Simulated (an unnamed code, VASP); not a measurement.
## Al36Ga13N48 (start site: Ga_i (6-fold void)): VASP beside the unnamed code

One calculation is typed for both programs; each brings its own data sets. How far apart do they land? The cell is taken from a series of runs on this material, whose earlier steps may have relaxed, scaled, displaced or heated it; both programs get it as it stands.

Method: plane waves, with VASP 6.6.1 beside it; r2SCAN, in the unnamed code.

**1. The structure**

The cell holds 97 atoms: 36 Al, 13 Ga and 48 N. Cell: a = 10.087 Å, b = 9.390 Å, c = 10.836 Å, α = 90.0°, β = 90.0°, γ = 90.0°. It derives from Al3GaN4 (Al3GaN4 (Pm)). Nearest the centre at fractional (0.404, 0.167, 0.250): Ga49 at 0.08 Å, N61 at 1.97 Å, N53 at 1.97 Å, N52 at 2.00 Å, N74 at 2.28 Å, N82 at 2.28 Å, Al27 at 2.31 Å, Al21 at 2.31 Å. The cell carries charge +3.

**2. VASP: single point, r2SCAN, pair 1**

A single point takes one fixed geometry, so differences don't come from the geometry; what else differs is listed under the comparison.

Lines of VASP's logs that name or quote its potential files are left out.

INCAR reads:

```
SYSTEM = Al36Ga13N48
PREC = Accurate
ENCUT = 580
EDIFF = 1E-06
NELM = 120
ISMEAR = -1
SIGMA = 0.01
LREAL = Auto
ALGO = Normal
METAGGA = R2SCAN
LASPH = .TRUE.
NELECT = 514
NBANDS = 328
LORBIT = 11
LWAVE = .FALSE.
LCHARG = .FALSE.
ISIF = 2
ISYM = 0
GGA_COMPAT = .FALSE.
EFERMI = MIDGAP
LMIXTAU = .TRUE.
NCORE = 2
```

POSCAR reads:

```
Al36Ga13N48
1.0
   10.0869203595      0.0000000000      0.0002527838
    0.0000000000      9.3901567821      0.0000000000
   -0.0064481587      0.0000000000     10.8360190400
Al Ga N
36 13 48
Direct
    0.2379495575      0.1665622959      0.0709499600
    0.9946481914      0.1666406521      0.4198233043
    0.9962022329      0.9988887551      0.1647939923
    0.2500442656      0.1665701126      0.5858571678
[... 2 atom lines left out ...]
    0.2507555561      0.5009736275      0.0830360613
[... 1 atom line left out ...]
    0.9962045629      0.3343664040      0.1647939449
[... 3 atom lines left out ...]
    0.2507191513      0.8321637003      0.0830334789
[... 5 atom lines left out ...]
    0.7520240306      0.1665966613      0.0825746412
    0.5214050410      0.1666917240      0.4378604237
    0.5201573087      0.9837733015      0.1558731257
[... 1 atom line left out ...]
    0.4994554946      0.1666542518      0.9159968466
    0.5005604759      0.9969394667      0.6705912589
[... 1 atom line left out ...]
    0.4987843305      0.5006158916      0.4181992711
    0.5201326708      0.3494580677      0.1559209948
[... 2 atom lines left out ...]
    0.5005729504      0.3363114747      0.6705812050
[... 1 atom line left out ...]
    0.4987668152      0.8326793841      0.4181991783
    0.5003351402      0.6666189172      0.1660434616
[... 3 atom lines left out ...]
    0.2339472480      0.9864110841      0.3418319957
[... 1 atom line left out ...]
    0.2339586106      0.3467710481      0.3418436092
[... 3 atom lines left out ...]
    0.7514293383      0.9995315208      0.3332429736
[... 1 atom line left out ...]
    0.7514240462      0.3336796030      0.3332488593
[... 3 atom lines left out ...]
    0.3977193213      0.1665465216      0.2540960768
    0.0474551677      0.9996625306      0.3337469225
    0.0550129442      0.1666279051      0.0830024283
    0.3161377573      0.1666884540      0.4157429751
    0.3154840525      0.0067237415      0.1664286081
[... 2 atom lines left out ...]
    0.3124463710      0.1666601989      0.9169823379
    0.3122963633      0.9998715886      0.6617979879
    0.0474577011      0.3336013209      0.3337410935
[... 1 atom line left out ...]
    0.3116597557      0.5024241727      0.4219541979
    0.3155340539      0.3264019434      0.1665028871
[... 2 atom lines left out ...]
    0.3140477816      0.4987657594      0.9214128626
    0.3123075854      0.3333034157      0.6617716384
[... 2 atom lines left out ...]
    0.3116477935      0.8308512440      0.4219669641
    0.3119636892      0.6665889420      0.1643391302
[... 2 atom lines left out ...]
    0.3140559074      0.8345209558      0.9214490262
[... 1 atom line left out ...]
    0.5501907397      0.0060691708      0.3305473541
    0.5582367252      0.1666272903      0.0875925115
    0.8059388371      0.1666511036      0.4223429709
    0.8067126716      0.9988093423      0.1626477753
[... 1 atom line left out ...]
    0.5662451866      0.1666103366      0.5973839898
[... 2 atom lines left out ...]
    0.5502464588      0.3272922625      0.3305916487
    0.5667924711      0.5096849539      0.0780863847
[... 1 atom line left out ...]
    0.8067198440      0.3343983184      0.1626485620
[... 5 atom lines left out ...]
    0.5668334205      0.8235401279      0.0780983741
[... 5 atom lines left out ...]
    0.8118652943      0.6666027919      0.6620027457
```

KPOINTS reads:

```
Points of the shifted mesh
1
Reciprocal
 0.2500000000  0.2500000000  0.2500000000 1
```

The projector-augmented-wave data sets are Al, Ga_d and N (PBE family, release 64).

Launch:

```
mpirun -np 8 vasp_std
```

Numbers of over 12 decimals in the logs are rounded to 6 here.

The log of the run:

```text
[banner, memory and clock lines left out]
running    8 mpi-ranks, on    1 nodes
[...]
|                                                                             |
|               ----> ADVICE to this user running VASP <----                  |
|                                                                             |
|     You enforced a specific xc type in the INCAR file but a different       |
|     [... a line on the potential file left out ...]
|     I HOPE YOU KNOW WHAT YOU ARE DOING!                                     |
|                                                                             |

 LDA part: xc-table for (None), standard interpolation
 POSCAR, INCAR and KPOINTS ok, starting setup
[...]
entering main loop
       N       E                     dE             d eps       ncg     rms          rms(c)
DAV:   1     0.785635582877E+04    0.78564E+04   -0.20467E+05   656   0.225E+03
DAV:   2     0.129394897962E+04   -0.65624E+04   -0.61008E+04   656   0.666E+02
DAV:   3    -0.918889484995E+03   -0.22128E+04   -0.20419E+04   936   0.275E+02
DAV:   4    -0.118342529714E+04   -0.26454E+03   -0.26104E+03   928   0.102E+02
DAV:   5    -0.119603500296E+04   -0.12610E+02   -0.12509E+02   968   0.256E+01BRMIX: very serious problems
 the old and the new charge density differ
 old charge density:   517.00000 new  514.00000
    0.581E+01
DAV:   6    -0.102910615204E+04    0.16693E+03   -0.32791E+02  1184   0.583E+01    0.239E+01
DAV:   7    -0.986826406130E+03    0.42280E+02   -0.48507E+01   776   0.166E+01    0.144E+01
DAV:   8    -0.102552100479E+04   -0.38695E+02   -0.15858E+01   776   0.220E+01    0.604E+00
DAV:   9    -0.977868438040E+03    0.47653E+02   -0.10064E+01   720   0.125E+01    0.237E+00
[...]
DAV:  33    -0.983275994038E+03    0.48928E-05   -0.12608E-05   912   0.205E-02    0.114E-02
DAV:  34    -0.983275995810E+03   -0.17718E-05   -0.38917E-06   488   0.639E-03    0.105E-02
DAV:  35    -0.983275996179E+03   -0.36903E-06   -0.93118E-07   392   0.317E-03
   1 F= -.98327600E+03 E0= -.98327600E+03  d E =0.000000E+00
```

Parts of OUTCAR (step 2):

```text
  FREE ENERGIE OF THE ION-ELECTRON SYSTEM (eV)
  ---------------------------------------------------
  free  energy   TOTEN  =      -983.2759961789 eV

  energy  without entropy=     -983.2759961789  energy(sigma->0) =     -983.27599618
```

The run ends at a pressure of -3.54 GPa, with forces up to 0.19 eV/Å.

**3. The unnamed code: single point, r2SCAN, pair 1**

The unnamed code runs on its default PAW (the set named soft_2) files.

The same cell, functional, mesh and smearing now go to the unnamed code.

input.yaml reads:

```yaml
crystal:
  checkpoint: "../qp3.relax.run"
  host: checkpoint
total_charge: 3
basis:
  ecutwfc: 500
  xc_grid: 2
hamiltonian:
  xc: r2scan
kpoints:
  mp_grid: { grid: [1, 1, 1], shift: [0.25, 0.25, 0.25] }
scf:
  occupations: { method: fermi_dirac, width: 0.01 }
  max_iter: 80
output:
  forces: true
  eigenvalues: true
  charged_corrections:
    epsilon: [4.99, 4.79, 4.8]
    static_epsilon: [9.98, 8.63, 8.67]
    defect_position: [0.404496, 0.166667, 0.25014]
checkpoint:
  write: "../qp3.r2scan.run"
  compress: false
  write_wavefunctions: false
  write_every: 100000
```

Launch:

```
dft run input.yaml --threads 4 --pin off --max-ram 14131MiB --backend cpu --events-out ev --progress --plain --runs-dir out
```

The log of the run:

```text
crystal.checkpoint: the structure is that of <dir>, a `relax` run, at its step 6: its result, under pbesol at a charge of 3 e; 97 atoms read, 0 with a starting moment; this deck's functional is r2scan; no density is read with it (checkpoint.read); crystal.structure_sha256 for this input is
Engine: dft, aarch64-unknown-linux-gnu
Pseudopotentials: kind: paw
Pseudopotential: Al, paw, valence charge 3, recommended cutoff 500 eV (meta_gga), Al.paw
Pseudopotential: Ga, paw, valence charge 13, recommended cutoff 500 eV (meta_gga), Ga.paw
Pseudopotential: N, paw, valence charge 5, recommended cutoff 500 eV (meta_gga), N.paw
Functional definition: r2SCAN
  parameter k0 = 0.174
  parameter k1 = 0.065
  parameter a1 = 4.9479
  exchange = r2scan_x(k0 = k0, k1 = k1, a1 = a1)
  correlation = r2scan_c
Crystal: 97 atoms, lattice volume = 1026.364 Å³
Basis set: ecut = 500 eV, 25977 PW (Γ), exchange–correlation on 150×144×160 points (8 copies of the dense FFT grid, shifted against one another)
Bands: 354, of which v1, the nominal top of the filled ones, is band 257 counted from 1 (256 counted from 0)
Symmetry: 1 space group operations
Space group: P1 (ITA 1), of the structure as read, at distance tolerance 1.0e-4 Å
k-points: 1
Non-local potential: Al, projectors of the file, l = 0: 2, l = 1: 2, l = 2: 1
Non-local potential: Ga, projectors of the file, l = 0: 2, l = 1: 2, l = 2: 3, l = 3: 1
Non-local potential: N, projectors of the file, l = 0: 2, l = 1: 2, l = 2: 1
PAW form: soft (Blöchl's): semilocal exchange-correlation on the pseudo side does not see the compensation charge
PAW frozen core: Al, regenerated for the run's functional (the file was generated under x = pbe(κ = 0.804, μ = 0.219515), c = pbe(β = 0.066725))
PAW frozen core: Ga, regenerated for the run's functional (the file was generated under x = pbe(κ = 0.804, μ = 0.219515), c = pbe(β = 0.066725))
PAW frozen core: N, regenerated for the run's functional (the file was generated under x = pbe(κ = 0.804, μ = 0.219515), c = pbe(β = 0.066725))
PAW one-centre angular grid: Al, 302 points (default); XC on 160 Gauss nodes
PAW one-centre angular grid: Ga, 590 points (default); XC on 160 Gauss nodes
PAW one-centre angular grid: N, 302 points (default); XC on 160 Gauss nodes
Initial density: superposition of atomic densities (neutral atoms scaled as one to the charged cell's electrons: chi_scale 0, normalization atom), corrected by the library's trained network
Initial wavefunctions: pseudopotential atomic-orbital guess
Functional: x = r2scan, c = r2scan; τ floored in thin density (d = 2e-4 eV/Å³)
SCF iter   1: F=—  HF=-87353.810678 eV  |F-HF|=—  |Δ(HF+E_count)|=         —  Δρ=2.23e-2  dr2=4.19e0  dr2_τ=6.92e0  ethr=1.77e-3  ⟨swp⟩=6.0  Hψ=1376  notcnv=0  defer=87
preconditioner: auto → Resta (q_TF=auto, 2.431 Å⁻¹)  ε∞=3.6  [insulator: Δε(μ)=4.183 eV  Ē_g=16.241 eV  σ=0.010 eV  W_gap=1.00  n_scr=252 (ndim 8)  ℏωp=26.3 eV  f_vac=0.000  D(μ)=0.00/eV (n_scr^D=0)  ε∞_Penn≈3.6]
SCF iter   2: F=—  HF=-87355.363470 eV  |F-HF|=—  |Δ(HF+E_count)|=    1.55e0  Δρ=8.18e-3  dr2=6.87e-1  dr2_τ=1.64e-2  ethr=8.15e-4  ⟨swp⟩=2.0  Hψ=668  notcnv=0  defer=93
SCF iter   3: F=—  HF=-87355.132549 eV  |F-HF|=—  |Δ(HF+E_count)|=   2.31e-1  Δρ=3.98e-3  dr2=1.36e-1  dr2_τ=4.08e-3  ethr=1.34e-4  ⟨swp⟩=3.0  Hψ=522  notcnv=0  defer=37
automatic band count: iteration 3 solves 298 bands in place of 354: the levels show a gap, and the empty bands left out lie too high to hold charge; the band table lists the bands solved (type scf.n_extra_bands for more)
SCF iter   4: F=—  HF=-87355.095034 eV  |F-HF|=—  |Δ(HF+E_count)|=   3.75e-2  Δρ=1.00e-3  dr2=9.15e-3  dr2_τ=9.91e-4  ethr=2.65e-5  ⟨swp⟩=3.0  Hψ=524  notcnv=0  defer=37
SCF iter   5: F=—  HF=-87355.098271 eV  |F-HF|=—  |Δ(HF+E_count)|=   3.24e-3  Δρ=4.05e-4  dr2=1.21e-3  dr2_τ=1.31e-4  ethr=1.78e-6  ⟨swp⟩=2.0  Hψ=522  notcnv=0  defer=37
SCF iter   6: F=—  HF=-87355.098459 eV  |F-HF|=—  |Δ(HF+E_count)|=   1.87e-4  Δρ=1.04e-4  dr2=1.09e-4  dr2_τ=1.81e-5  ethr=2.35e-7  ⟨swp⟩=2.0  Hψ=518  notcnv=0  defer=37
SCF iter   7: F=—  HF=-87355.098436 eV  |F-HF|=—  |Δ(HF+E_count)|=   2.28e-5  Δρ=3.51e-5  dr2=1.15e-5  dr2_τ=1.44e-6  ethr=2.13e-8  ⟨swp⟩=2.0  Hψ=518  notcnv=0  defer=37
SCF iter   8: F=—  HF=-87355.098118 eV  |F-HF|=—  |Δ(HF+E_count)|=   3.19e-4  Δρ=1.14e-5  dr2=1.29e-6  dr2_τ=9.45e-8  ethr=2.24e-9  ⟨swp⟩=2.0  Hψ=555  notcnv=0  defer=37
SCF iter   9: F=—  HF=-87355.098118 eV  |F-HF|=—  |Δ(HF+E_count)|=   2.60e-7  Δρ=5.81e-6  dr2=3.18e-7  dr2_τ=4.36e-8  ethr=2.51e-10  ⟨swp⟩=2.0  Hψ=518  notcnv=0  defer=37
SCF iter  10: F=-87355.098118 eV  HF=-87355.098118 eV  |F-HF|=1.99e-9  |Δ(HF+E_count)|=   1.54e-7  Δρ=1.25e-6  dr2=1.21e-8  dr2_τ=1.63e-9  ethr=1.95e-11  ⟨swp⟩=12.0  Hψ=1379  notcnv=0
SCF 1 converged in 10 iterations: F = -87355.098118 eV  dr2 = 1.21e-8
[...]
E_closure    = 0.000000  (closes the sum)
  E_deformation_potential = 53.051022  (in the stress; not in F)
  Σ components = -87355.098118   (vs F -87355.098118, Δ=0.00e0)
--- Forces (eV/Å), atoms counted from 1 ---
  atom   1  Al     0.00890352     0.00093139    -0.03420046
  atom   2  Al    -0.03220972    -0.00014377     0.00481087
  atom   3  Al    -0.01347846    -0.00213970     0.00114121
  atom   4  Ga     0.00718376    -0.01816093     0.01961791
  atom   5  N      0.00521963    -0.00043130     0.00476229
  atom   6  N      0.07978454    -0.00057672    -0.00895439
  atom   7  N      0.01779211    -0.00218574    -0.04419273
  atom   8  N      0.01046463     0.05808569    -0.00400972
  atom   9  Al     0.00642388     0.00107249     0.02469765
  atom  10  Al    -0.03299730    -0.00032457    -0.00476100
  atom  11  Al    -0.02980882    -0.00896507     0.01280769
  atom  12  Ga     0.01566422     0.00299496     0.00236287
  atom  13  N     -0.04993652     0.00068523    -0.00261098
  atom  14  N      0.01766249    -0.00021519    -0.01740081
  atom  15  N      0.00068026    -0.00210925     0.11617990
  atom  16  N      0.01103818     0.00498323    -0.04726890
  atom  17  Al    -0.00526206     0.03325094    -0.04695864
  atom  18  Al    -0.03183673     0.00319891     0.00269402
  atom  19  Al    -0.01365372     0.00156419     0.00118404
  atom  20  Ga     0.00705868     0.01954494     0.01976902
  atom  21  N      0.00486689     0.00132576     0.00557576
  atom  22  N      0.02243147    -0.00195922     0.00967737
  atom  23  N      0.01487922    -0.03428041     0.03334484
  atom  24  N      0.00986187    -0.05699549    -0.00621268
[...]
atom  90  Al    -0.00967415    -0.00430424    -0.00532613
  atom  91  Al    -0.01904039     0.00030453     0.02435962
  atom  92  Ga     0.01796975     0.00139450    -0.00035441
  atom  93  N     -0.07790093    -0.00004873     0.00883012
  atom  94  N      0.00663161    -0.00342429    -0.00651029
  atom  95  N      0.04464596    -0.00301375     0.09068617
  atom  96  N      0.01376094    -0.00006107    -0.05238012
  atom  97  Ga    -0.02441102    -0.00000229     0.00658875
  max |Σ_I F_I| component: 3.72e-2 eV/Å
--- Charged-cell corrections in eV (Makov–Payne, q = +3.000 e, ε = [4.990, 4.790, 4.800] of the electrons, [9.980, 8.630, 8.670] with the ions) ---
  F (periodic)     = -87355.098118  (uncorrected; the corrections below are reported, never added to it)
  E_corr1          = +3.731031  (monopole, q²α_M/2ε̄L, of the cell on which ε is isotropic)
  F Makov-Payne    = n/a  (the rows are of the electrons' constant alone; dft place-levels tells what screens the charge)
  no potential alignment in this run, which stands beside a crystal: run the host's input off dft write-host-input, and read the two finished runs by dft place-levels (neither reads a slab, a wire or a sheet, whose cell leaves a vacuum)
--- Band table (eV) ---
  k-point 0: bands = [... 253 lower, 7.4300, 7.4386, 7.6412, 7.6918, 11.6401, 12.4758, 13.0562, 13.1830, ... 37 higher]
```

It took 51 s on 4 threads of Arm Neoverse V1, shared host; peak memory 2.7 GiB.

In the SCF lines HF is the Harris–Foulkes energy and dr2 the Hartree energy of the density residual, in eV; the loop may stop once dr2 is under the threshold and the program's other checks hold. Hψ counts applications of the Hamiltonian.

**4. Side by side**

Known differences besides the potentials themselves: VASP keeps PBE cores, the unnamed code makes them for the functional; the cutoff is 500 eV in the unnamed code and 580 eV in VASP (PREC = Accurate, projectors in real space). Total energies have different zeros and are not compared.

Both answers:

```csv
quantity,unnamed code,VASP,difference
gap on the k mesh (eV),3.948,3.926,+0.022
```

Forces on 10 of the 97 atoms, those with the largest forces and the largest differences (eV/Å; atoms numbered as in POSCAR):

```csv
atom,"unnamed code x, y, z","VASP x, y, z"
N52,"0.018, -0.002, -0.044","0.027, -0.002, 0.077"
N56,"0.001, -0.002, 0.116","0.060, -0.001, 0.182"
N60,"0.015, -0.034, 0.033","0.085, -0.025, 0.118"
N64,"0.032, 0.010, 0.079","0.084, 0.009, 0.148"
N68,"0.015, 0.033, 0.032","0.084, 0.025, 0.116"
N80,"0.053, -0.002, 0.083","0.095, -0.002, 0.157"
N84,"0.060, -0.010, 0.057","0.102, -0.005, 0.138"
N88,"0.044, 0.000, 0.091","0.088, 0.002, 0.165"
N92,"0.059, 0.007, 0.057","0.101, 0.004, 0.137"
N96,"0.045, -0.003, 0.091","0.089, -0.004, 0.164"
```

The forces differ by 30 meV/Å r.m.s., which is 56.7 % of the r.m.s. force of 0.053 eV/Å (both taken over all components). A gap on the mesh is an upper bound, since the band edges may lie between its points. The cell carries a charge of +3 e against a uniform background, so its pressure also hangs on how the neutralising background is counted, and in a defect's cell a gap may be the spacing between its levels.

[end of part 1 of 2]

[Lines on the potential files, build, host, timing and source positions are cut from VASP's logs without a mark.]

[Logs are printed without paths, hosts, clocks, repeated set-up lines and the standing remarks that a program may print on its own settings, such as how far it seeks lower states.]

[Hosts, paths, dates, database ids (printed as entryN), source tags and the programs' standing remarks are cut or masked in the printed files.]

[VASP runs that did not converge can be left out without a line of their own.]
